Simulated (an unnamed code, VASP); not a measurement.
# TiAl in two plane-wave programs

Wanted: the spread between two codes on one cell, functional and k mesh. The cell is taken from a series of runs on this material, whose earlier steps may have relaxed, scaled, displaced or heated it; both programs get it as it stands.

Main program and level: unnamed code; plane waves, with VASP 6.6.1 beside it; PBEsol.

### 1. The structure

The structure is orthorhombic, space group Pmma (No. 51). The conventional cell has a = 4.581 Å, b = 2.837 Å, c = 4.851 Å, α = 90.00°, β = 90.00°, γ = 90.00°. Nearest to Ti lie 4 Ti at 2.77 to 2.84 Å and 8 Al at 2.80 to 2.83 Å. Nearest to Al lie 4 Al at 2.77 to 2.84 Å and 8 Ti at 2.80 to 2.83 Å. Farther neighbours are not listed.

As a file:

```cif
data_structure
_symmetry_space_group_name_H-M 'P 1'
_symmetry_Int_Tables_number 1
_cell_length_a 4.5810
_cell_length_b 2.8375
_cell_length_c 4.8510
_cell_angle_alpha 90.000
_cell_angle_beta 90.000
_cell_angle_gamma 90.000
_cell_volume 63.06
loop_
_atom_site_label
_atom_site_type_symbol
_atom_site_fract_x
_atom_site_fract_y
_atom_site_fract_z
_atom_site_occupancy
Ti1 Ti 0.75000 0.50000 0.34019 1
Ti2 Ti 0.25000 0.50000 0.65981 1
Al3 Al 0.75000 0.00000 0.83881 1
Al4 Al 0.25000 0.00000 0.16119 1
```

### 2. The unnamed code: relaxation of cell and atoms, PBEsol, pair 1

The unnamed code runs on its PAW soft_1 files.

The relaxed volume is the usual yardstick between codes: in a stiff, nearly cubic crystal its relative difference is about their pressure difference at one cell divided by the bulk modulus.

The input, input.yaml:

```yaml
crystal:
  lattice:
    - [4.5809877203, 0.0, 0.0]
    - [0.0, 2.8374792579, 0.0]
    - [0.0, 0.0, 4.8510272001]
  atoms:
    - { symbol: Ti, position: [0.75, 0.5, 0.3401871385] }
    - { symbol: Ti, position: [0.25, 0.5, 0.6598128615] }
    - { symbol: Al, position: [0.75, 0.0, 0.8388129327] }
    - { symbol: Al, position: [0.25, 0.0, 0.1611870673] }
kpoints:
  mp_grid: { grid: [10, 14, 10] }
hamiltonian:
  xc: pbesol
  pseudopotentials: { kind: paw, paw: { folder: soft_1 }, xc_functional: pbe }
scf:
  occupations: { method: methfessel_paxton, width: 0.2 }
output:
  forces: true
  stress: true
  eigenvalues: true
relax:
  adjacent_minimum: "off"
  f_tol: 0.001
  max_steps: 60
  cell: { stress_tol: 0.01 }
```

Command:

```
dft run input.yaml --threads 4 --pin off --max-ram 10240MiB --backend cpu --events-out ev --progress --plain --runs-dir out
```

Numbers of over 12 decimals in the logs are rounded to 6 here.

Output:

```text
Engine: dft, aarch64-unknown-linux-gnu
Pseudopotentials: kind: paw
Pseudopotential: Ti, paw, valence charge 12, recommended cutoff 420 eV (normal), soft_1/Ti.paw
Pseudopotential: Al, paw, valence charge 3, recommended cutoff 420 eV (normal), soft_1/Al.paw
Functional definition: PBEsol
  exchange = pbesol_x
  correlation = pbesol_c
Crystal: 4 atoms, lattice volume = 63.056 Å³
Basis set: ecut = 420 eV, 1231 PW (Γ), exchange–correlation on 64×40×72 points (8 copies of the dense FFT grid, shifted against one another)
Bands: 19, of which v1, the nominal top of the filled ones, is band 15 counted from 1 (14 counted from 0)
Symmetry: 8 space group operations
Space group: Pmma (ITA 51), of the structure as read, at distance tolerance 4.0e-5 Å
k-points: 288 of 1400
Non-local potential: Ti, projectors of the file, l = 0: 3, l = 1: 2, l = 2: 3, l = 3: 1
Non-local potential: Al, projectors of the file, l = 0: 2, l = 1: 2, l = 2: 1
PAW form: soft (Blöchl's): semilocal exchange-correlation on the pseudo side does not see the compensation charge
PAW frozen core: Ti, regenerated for the run's functional, and the local potential with it (the file was generated under x = pbe(κ = 0.804, μ = 0.219515), c = pbe(β = 0.066725))
PAW frozen core: Al, regenerated for the run's functional, and the local potential with it (the file was generated under x = pbe(κ = 0.804, μ = 0.219515), c = pbe(β = 0.066725))
PAW one-centre angular grid: Ti, 590 points (default); XC on 64 Gauss nodes
PAW one-centre angular grid: Al, 110 points (default); XC on 64 Gauss nodes
Initial density: superposition of atomic densities (chi_scale 0.1, normalization cell, long waves kept (reshape's long-wave potential 0.00 eV rms))
Initial wavefunctions: pseudopotential atomic-orbital guess
Functional: x = pbesol(κ = 0.804, μ = 0.123457), c = pbesol(β = 0.046)
SCF iter   1: F=—  HF=-5998.903023 eV  |F-HF|=—  |Δ(HF+E_count)|=         —  Δρ=4.34e-2  dr2=1.29e0  ethr=3.10e-3  ⟨swp⟩=5.1  Hψ=23150  notcnv=0
preconditioner: auto → Kerker (q_TF=auto, 2.411 Å⁻¹)  [metal: Δε(μ)=0.001 eV  Ē_g=4.161 eV  σ=0.200 eV  W_gap=0.00  n_scr=10 (ndim 8)  ℏωp=17.5 eV  f_vac=0.000  D(μ)=3.55/eV (n_scr^D=38)]
SCF iter   2: F=—  HF=-5998.565437 eV  |F-HF|=—  |Δ(HF+E_count)|=   3.38e-1  S|Δr|=    0.00e0  Δρ=2.22e-2  dr2=4.57e-1  ethr=3.10e-3  ⟨swp⟩=2.6  Hψ=9868  notcnv=0
SCF iter   3: F=—  HF=-5998.391611 eV  |F-HF|=—  |Δ(HF+E_count)|=   1.74e-1  S|Δr|=    0.00e0  Δρ=6.22e-3  dr2=4.01e-2  ethr=1.52e-3  ⟨swp⟩=2.4  Hψ=8315  notcnv=0
SCF iter   4: F=—  HF=-5998.374733 eV  |F-HF|=—  |Δ(HF+E_count)|=   1.69e-2  S|Δr|=    0.00e0  Δρ=1.08e-3  dr2=6.24e-4  ethr=1.34e-4  ⟨swp⟩=2.0  Hψ=7708  notcnv=0
SCF iter   5: F=—  HF=-5998.374578 eV  |F-HF|=—  |Δ(HF+E_count)|=   1.55e-4  S|Δr|=    0.00e0  Δρ=2.96e-4  dr2=5.99e-5  ethr=2.08e-6  ⟨swp⟩=2.1  Hψ=7820  notcnv=0
SCF iter   6: F=—  HF=-5998.374576 eV  |F-HF|=—  |Δ(HF+E_count)|=   2.68e-6  S|Δr|=    0.00e0  Δρ=5.14e-5  dr2=1.02e-6  ethr=2.00e-7  ⟨swp⟩=2.1  Hψ=6889  notcnv=0
SCF iter   7: F=—  HF=-5998.374575 eV  |F-HF|=—  |Δ(HF+E_count)|=   3.49e-7  S|Δr|=    0.00e0  Δρ=1.44e-5  dr2=1.22e-7  ethr=3.33e-10  ⟨swp⟩=5.6  Hψ=24447  notcnv=0
SCF iter   8: F=-5998.374575 eV  HF=-5998.374575 eV  |F-HF|=1.56e-9  |Δ(HF+E_count)|=   2.92e-8  S|Δr|=    0.00e0  Δρ=2.02e-6  dr2=2.42e-9  ethr=3.33e-10  ⟨swp⟩=4.7  Hψ=19398  notcnv=0
SCF 1 converged in 8 iterations: F = -5998.374575 eV  dr2 = 2.42e-9
  greatest PAW one-centre occupation: 0.998 electrons in one spin orbital (limit 2), on the Ti atom at site 1 (counted from 0), in its partial waves of l = 0
relax step   1: F+E_penalty+E_count = -5998.37457513 eV  Δ(F+E_penalty+E_count) = +0.000e0 eV  max|allowed force component| = 5.944e-4 eV/Å  Δτ_max = 0.0000 Å  P = -0.000 GPa  Ω = 63.056 Å³  (8 SCF iters, dr2 threshold 1.00e-7 eV, accepted)
Initial density: handed on by an earlier stage of this run
Initial wavefunctions: pseudopotential atomic-orbital guess (no wavefunctions were taken with the density)
iter 1 solved again at ethr=3.37e-8 eV; its pass at ethr=3.10e-3 eV (dr2=1.01e-5 eV) is discarded
SCF iter   1: F=—  HF=-5998.374564 eV  |F-HF|=—  |Δ(HF+E_count)|=         —  Δρ=1.92e-6  dr2=1.47e-9  ethr=3.37e-8  ⟨swp⟩=3.2  Hψ=39058  notcnv=0
preconditioner: auto → Kerker (q_TF=auto, 2.411 Å⁻¹)  [metal: Δε(μ)=0.005 eV  Ē_g=3.998 eV  σ=0.200 eV  W_gap=0.02  n_scr=10 (ndim 8)  ℏωp=17.5 eV  f_vac=0.000  D(μ)=3.94/eV (n_scr^D=38)]
SCF iter   2: F=—  HF=-5998.374575 eV  |F-HF|=—  |Δ(HF+E_count)|=   1.09e-5  S|Δr|=    0.00e0  Δρ=1.30e-6  dr2=1.22e-9  ethr=4.91e-12  ⟨swp⟩=2.4  Hψ=10236  notcnv=0
SCF iter   3: F=—  HF=-5998.374575 eV  |F-HF|=—  |Δ(HF+E_count)|=  2.09e-10  S|Δr|=    0.00e0  Δρ=5.01e-7  dr2=1.52e-10  ethr=4.05e-12  ⟨swp⟩=2.0  Hψ=6739  notcnv=0
SCF iter   4: F=—  HF=-5998.374575 eV  |F-HF|=—  |Δ(HF+E_count)|=  3.46e-11  S|Δr|=    0.00e0  Δρ=1.59e-7  dr2=2.08e-11  ethr=1.00e-12  ⟨swp⟩=1.0  Hψ=5472  notcnv=0
SCF iter   5: F=-5998.374575 eV  HF=-5998.374575 eV  |F-HF|=1.82e-12  |Δ(HF+E_count)|=  5.46e-12  S|Δr|=    0.00e0  Δρ=3.07e-8  dr2=6.41e-13  ethr=1.00e-12  ⟨swp⟩=3.5  Hψ=20978  notcnv=0
SCF 2 converged in 5 iterations: F = -5998.374575 eV  dr2 = 6.41e-13
relax step   2: F+E_penalty+E_count = -5998.37457513 eV  Δ(F+E_penalty+E_count) = -9.495e-10 eV  max|allowed force component| = 6.077e-4 eV/Å  Δτ_max = 0.0000 Å  P = -0.000 GPa  Ω = 63.056 Å³  stress off target by 2.35e-3 GPa  SCF on the basis re-selected at this cell (its energy is not comparable with the rows above)  (5 SCF iters)
basis re-selected at this cell: Δ(F+E_penalty+E_count) = -9.495e-10 eV, ΔP = -0.000 GPa vs the last step (what re-selecting the basis moved, of the pressure what is left beyond the Pulay correction that the steps carried, after the strain that the cell walked since its last selection, with what the two solves' SCF thresholds leave and, on support functions, any second-order correction that the steps lacked; it is no  [...]
SCF converged after 5 iterations
Stability not checked: this state was not tested for a lower state beside it, because cold or Methfessel-Paxton smearing, or corrected tetrahedra, fill the levels in a way that the test cannot read (fill_not_monotonic; see scf.lower_state_search)
Free energy (F): -5998.374575 eV
Harris-Foulkes:  -5998.374575 eV  (|F-HF|=1.82e-12)
Internal energy: -5998.374932 eV  (E = F + TS)
E sigma→0 (E₀):  -5998.374664 eV
Entropy (-TS):   0.000357 eV (0.089 meV/atom)
Fermi energy:    11.251842 eV
--- Per-component energies (eV) ---
  E_band       = -319.191972
  E_kinetic    = 610.821196
  E_local      = -2259.188209  (includes V_loc(G=0)·N_el)
  E_nonlocal   = 145.918267
  E_hartree    = 944.440575
  E_xc         = -306.845553
  E_vxc        = -350.660183  (∫ρ·V_xc dr)
  E_paw        = -2948.971395  (= ΣΔE_a)
  E_vpaw       = -354.963994  (= ΣTr[D̂ρ^β])
  E_aug_tail   = -0.000157  (compensation charges beyond the density's cutoff)
  E_ewald      = -2184.866702
  E_core_change = 0.317047  (= ΣΔE_core)
  E_smearing   = 0.000357  (= −TS)
  E_closure    = -0.000000  (closes the sum)
  Σ components = -5998.374575   (vs F -5998.374575, Δ=0.00e0)
--- Forces (eV/Å), atoms counted from 1 ---
  atom   1  Ti     0.00000000    -0.00000000     0.00060772
  atom   2  Ti    -0.00000000     0.00000000    -0.00060772
  atom   3  Al    -0.00000000     0.00000000    -0.00060209
  atom   4  Al     0.00000000    -0.00000000     0.00060209
  max |Σ_I F_I| component: 1.08e-19 eV/Å
--- Stress (GPa, compression-positive) ---
        0.002351       0.000000      -0.000000
        0.000000      -0.000493      -0.000000
       -0.000000      -0.000000      -0.002185
  P = ⅓ Tr σ = -0.0001 GPa (-0.001 kbar)
--- Band table (eV; the first three rows and the last of 288) ---
  k-point 0: bands = [... 11 lower, 8.6626, 9.8721, 10.2987, 10.6873, 11.9446, 12.6877, 13.0789, 13.2884]
  k-point 1: bands = [... 11 lower, 8.6397, 10.0795, 10.2804, 10.6839, 12.0104, 12.5765, 13.0859, 13.2902]
  k-point 2: bands = [... 11 lower, 8.5820, 10.2050, 10.4254, 10.6761, 12.1859, 12.2960, 13.1047, 13.2969]
  k-point 287: bands = [... 11 lower, 8.8611, 9.7483, 9.7483, 10.9082, 10.9082, 12.0214, 12.0214, 12.7695]
--- Relaxed structure (1 steps of the walk, 1 accepted, 1 SCFs on fresh bases) ---
  F+E_penalty+E_count = -5998.37457513 eV   max|allowed force component| = 6.077e-4 eV/Å   (the final SCF, on the basis selected at the relaxed cell)
  cell:  # Å, volume = 63.0559 Å³
    - [4.5809877203, 0.0, 0.0]
    - [0.0, 2.8374792579, 0.0]
    - [0.0, 0.0, 4.8510272001]
  atoms:
    - { symbol: Ti, position: [0.75, 0.500000, 0.3401871385] }
    - { symbol: Ti, position: [0.25, 0.500000, 0.659813] }
    - { symbol: Al, position: [0.75, 0.0, 0.8388129327] }
    - { symbol: Al, position: [0.25, 0.0, 0.161187] }
```

The job ended after 12 s (4 threads of Arm Neoverse V1, shared host; peak memory 0.59 GiB).

Reading the cycles: dr2 is the Hartree energy of the density residual (eV), the measure of convergence; HF is the Harris–Foulkes estimate of the energy, which meets the free energy F at convergence.

### 3. VASP: relaxation of cell and atoms, PBEsol, pair 1

The same cell, functional, mesh and smearing now go to VASP, with its own data sets.

Lines of VASP's logs that name or quote its potential files are left out.

The input, INCAR:

```
SYSTEM = TiAl
PREC = Accurate
ENCUT = 500
EDIFF = 1E-07
NELM = 120
ISMEAR = 1
SIGMA = 0.2
LREAL = .FALSE.
ALGO = Normal
GGA = PS
NBANDS = 21
LASPH = .TRUE.
LORBIT = 11
LWAVE = .FALSE.
LCHARG = .FALSE.
ISIF = 3
IBRION = 2
NSW = 80
EDIFFG = -0.005
GGA_COMPAT = .FALSE.
NELMIN = 4
KPAR = 2
```

The input, POSCAR:

```
TiAl
1.0
    4.5809880000      0.0000000000      0.0000000000
    0.0000000000      2.8374790000      0.0000000000
    0.0000000000      0.0000000000      4.8510270000
Ti Al
2 2
Direct
    0.7500000000      0.5000001762      0.3401871398
    0.2500000000      0.5000001762      0.6598128602
    0.7500000000      0.0000000000      0.8388128947
    0.2500000000      0.0000000000      0.1611871053
```

The input, KPOINTS:

```
Automatic mesh
0
Gamma
10 14 10
0 0 0
```

PAW data sets: Ti_sv and Al (PBE family, release 64).

Command:

```
mpirun -np 2 vasp_std
```

Output:

```text
[banner, memory and clock lines left out]
running    2 mpi-ranks, on    1 nodes
 distrk:  each k-point on    1 cores,    2 groups
 distr:  one band on    1 cores,    1 groups

 POSCAR found type information on POSCAR TiAl
 POSCAR found :  2 types and       4 ions
|                                                                             |
|               ----> ADVICE to this user running VASP <----                  |
|                                                                             |
|     You enforced a specific xc type in the INCAR file but a different       |
|     [... a line on the potential file left out ...]
|     I HOPE YOU KNOW WHAT YOU ARE DOING!                                     |
|                                                                             |

 LDA part: xc-table for (Slater+PW92), standard interpolation
 POSCAR, INCAR and KPOINTS ok, starting setup
 FFT: planning ... GRIDC
 FFT: planning ... GRID_SOFT
 FFT: planning ... GRID
 WAVECAR not read
 entering main loop
       N       E                     dE             d eps       ncg     rms          rms(c)
DAV:   1     0.293298903276E+03    0.29330E+03   -0.14675E+04 12104   0.152E+03
DAV:   2     0.461747393112E+01   -0.28868E+03   -0.28173E+03 12236   0.445E+02
DAV:   3    -0.272829111544E+02   -0.31900E+02   -0.31014E+02 22950   0.121E+02
DAV:   4    -0.295224321306E+02   -0.22395E+01   -0.22138E+01 15879   0.308E+01
DAV:   5    -0.296704979955E+02   -0.14807E+00   -0.14801E+00 18781   0.630E+00    0.145E+01
DAV:   6    -0.266514243523E+02    0.30191E+01   -0.27740E+01 15790   0.419E+01    0.439E+00
DAV:   7    -0.263561080696E+02    0.29532E+00   -0.28811E+00 15889   0.133E+01    0.285E+00
DAV:   8    -0.263306160579E+02    0.25492E-01   -0.20053E-01 15554   0.341E+00    0.752E-01
DAV:   9    -0.263323300643E+02   -0.17140E-02   -0.24147E-02 18059   0.138E+00    0.404E-01
DAV:  10    -0.263332864322E+02   -0.95637E-03   -0.32420E-03 16162   0.509E-01    0.127E-01
DAV:  11    -0.263333622787E+02   -0.75847E-04   -0.45125E-04 18795   0.190E-01    0.593E-02
DAV:  12    -0.263333856190E+02   -0.23340E-04   -0.57339E-05 14817   0.750E-02    0.100E-02
DAV:  13    -0.263333850049E+02    0.61404E-06   -0.87439E-06 18792   0.235E-02    0.503E-03
DAV:  14    -0.263333851016E+02   -0.96689E-07   -0.47228E-07 14569   0.640E-03
   1 F= -.26333385E+02 E0= -.26333499E+02  d E =-.263334E+02
 curvature:   0.00 expect dE= 0.000E+00 dE for cont linesearch  0.000E+00
 trial: gam= 0.00000 g(F)=  0.208E-05 g(S)=  0.724E-05 ort = 0.000E+00 (trialstep = 0.100E+01)
 search vector abs. value=  0.932E-05
 bond charge predicted
       N       E                     dE             d eps       ncg     rms          rms(c)
DAV:   1    -0.263334735904E+02   -0.88585E-04   -0.22406E-03 15835   0.708E-01    0.766E-02
DAV:   2    -0.263334061146E+02    0.67476E-04   -0.87589E-04 15612   0.263E-01    0.254E-02
DAV:   3    -0.263333922407E+02    0.13874E-04   -0.94498E-05 17872   0.650E-02    0.975E-03
DAV:   4    -0.263333915806E+02    0.66010E-06   -0.14137E-05 20273   0.228E-02    0.476E-03
DAV:   5    -0.263333920520E+02   -0.47142E-06   -0.11220E-06 14409   0.802E-03    0.228E-03
DAV:   6    -0.263333922229E+02   -0.17092E-06   -0.19952E-06 16778   0.550E-03    0.125E-03
DAV:   7    -0.263333920899E+02    0.13308E-06   -0.10068E-07  8767   0.224E-03    0.220E-04
DAV:   8    -0.263333921129E+02   -0.23022E-07   -0.31876E-08  7328   0.136E-03
   2 F= -.26333392E+02 E0= -.26333506E+02  d E =-.701126E-05
 trial-energy change:   -0.000007  1 .order   -0.000006   -0.000009   -0.000002
 step:   1.1213(harm=  1.2722)  dis= 0.00024  next Energy=   -26.333392 (dE=-0.713E-05)
 reached required accuracy - stopping structural energy minimisation
```

Parts of OUTCAR (step 3):

```text
ion  position               nearest neighbor table
   1  0.750  0.500  0.340-   2 2.77   2 2.77   3 2.80   3 2.80   3 2.82   3 2.82   4 2.83   4 2.83
                             4 2.83   4 2.83
   2  0.250  0.500  0.660-   1 2.77   1 2.77   4 2.80   4 2.80   4 2.82   4 2.82   3 2.83   3 2.83
                             3 2.83   3 2.83
   3  0.750  0.000  0.839-   4 2.77   4 2.77   1 2.80   1 2.80   1 2.82   1 2.82   2 2.83   2 2.83
                             2 2.83   2 2.83
   4  0.250  0.000  0.161-   3 2.77   3 2.77   2 2.80   2 2.80   2 2.82   2 2.82   1 2.83   1 2.83
                             1 2.83   1 2.83

  LATTYP: Found a simple orthorhombic cell.
 ALAT       =     2.8374790000
 B/A-ratio  =     1.6144570585
 C/A-ratio  =     1.7096256924

 Subroutine GETGRP returns: Found  8 space group operations
 (whereof  4 operations were pure point group operations)

The static configuration has the point symmetry C_2h.
 The point group associated with its full space group is D_2h.

 Found    288 irreducible k-points:

   k-points           NKPTS =    288   k-points in BZ     NKDIM =    288   number of bands    NBANDS=     21

   dimension x,y,z NGX =    36 NGY =   24 NGZ =   36
   dimension x,y,z NGXF=    72 NGYF=   48 NGZF=   72

   ENCUT  =  500.0 eV  36.75 Ry    6.06 a.u.   8.35  5.17  8.84*2*pi/ulx,y,z

   NELECT =      30.0000    total number of electrons

 k-points in reciprocal lattice and weights: Automatic mesh
   0.00000000  0.00000000  0.00000000       0.001
   0.10000000  0.00000000  0.00000000       0.001
   0.20000000  0.00000000  0.00000000       0.001
   0.30000000  0.00000000  0.00000000       0.001
   0.40000000  0.00000000  0.00000000       0.001
   0.50000000  0.00000000  0.00000000       0.001
   0.00000000  0.07142857  0.00000000       0.001
   0.10000000  0.07142857  0.00000000       0.003
   0.20000000  0.07142857  0.00000000       0.003
[...]
0.40000000  0.50000000  0.50000000       0.001
   0.50000000  0.50000000  0.50000000       0.001

 average (electrostatic) potential at core
       1 -71.7183       2 -71.7183       3 -70.7928       4 -70.7928

 E-fermi :   8.5664

 k-point     1 :       0.0000    0.0000    0.0000
  band No.  band energies     occupation
    ...
     11       5.8566      2.00000
     12       5.9781      2.00000
     13       7.1856      2.00000
     14       7.6173      2.00000
     15       8.0057      2.00054
     16       9.2575     -0.00001
     17      10.0018     -0.00000
     18      10.3892     -0.00000
     19      10.5967     -0.00000
     20      11.0104     -0.00000
    ...

 k-point     2 :       0.1000    0.0000    0.0000
  band No.  band energies     occupation
    ...
     11       5.8266      2.00000
     12       5.8976      2.00000
     13       7.3307      2.00000
     14       7.6293      2.00000
     15       8.0678      2.00239
     16       9.1028     -0.00099
     17       9.9976     -0.00000
     18      10.3777     -0.00000
     19      10.5891     -0.00000
     20      11.0309     -0.00000
    ...

 k-point     3 :       0.2000    0.0000    0.0000
  band No.  band energies     occupation
    ...
     11       5.6827      2.00000
     12       6.0154      2.00000
     13       7.4474      2.00000
     14       7.6438      2.00000
     15       8.2463      2.04607
     16       8.7279      0.01614
     17       9.9987     -0.00000
     18      10.3550     -0.00000
     19      10.5639     -0.00000
     20      10.9678     -0.00000
    ...

  Total        0.0005515     -0.0011251      0.0026365      0.0000000      0.0000000     -0.0000000
  in kB        0.0140074     -0.0285747      0.0669615      0.0000000      0.0000000     -0.0000000
  external PRESSURE =       0.0174647 kB  Pullay stress =       0.0000000 kB

  energy-cutoff  :      500.00
  volume of cell :       63.08
      direct lattice vectors                 reciprocal lattice vectors
     4.581227300  0.000000000  0.000000000     0.218282118  0.000000000 -0.000000000
     0.000000000  2.837897819  0.000000000     0.000000000  0.352373505  0.000000000
     0.000000000  0.000000000  4.852242512     0.000000000  0.000000000  0.206090276

 POSITION                                       TOTAL-FORCE (eV/Angst)
 -----------------------------------------------------------------------------------
      3.43592      1.41895      1.65089         0.000000      0.000000      0.003397
      1.14531      1.41895      3.20135        -0.000000      0.000000     -0.003397
      3.43592      0.00000      4.07007         0.000000      0.000000      0.000031
      1.14531      0.00000      0.78217        -0.000000      0.000000     -0.000031
 -----------------------------------------------------------------------------------
    total drift:                                0.000000     -0.001883      0.000000

  FREE ENERGIE OF THE ION-ELECTRON SYSTEM (eV)
  ---------------------------------------------------
  free  energy   TOTEN  =       -26.3333921129 eV

  energy  without entropy=      -26.3337334625  energy(sigma->0) =      -26.33350590

 reached required accuracy - stopping structural energy minimisation

 total charge
# of ion       s       p       d       tot
------------------------------------------
    1        2.213   6.126   1.984  10.323
    2        2.213   6.126   1.984  10.323
    3        0.411   0.416   0.000   0.828
    4        0.411   0.416   0.000   0.828
--------------------------------------------------
tot          5.248  13.085   3.968  22.302

[... 3 further parts left out ...]
```

(Continued in part 2 of 2.)

[Lines on the potential files, build, host, timing and source positions are cut from VASP's logs without a mark.]

[Logs are printed without paths, hosts, clocks, repeated set-up lines and the standing remarks that a program may print on its own settings, such as how far it seeks lower states.]

[Hosts, paths, dates, database ids (printed as entryN), source tags and the programs' standing remarks are cut or masked in the printed files.]

[VASP runs that did not converge can be left out without a line of their own.]
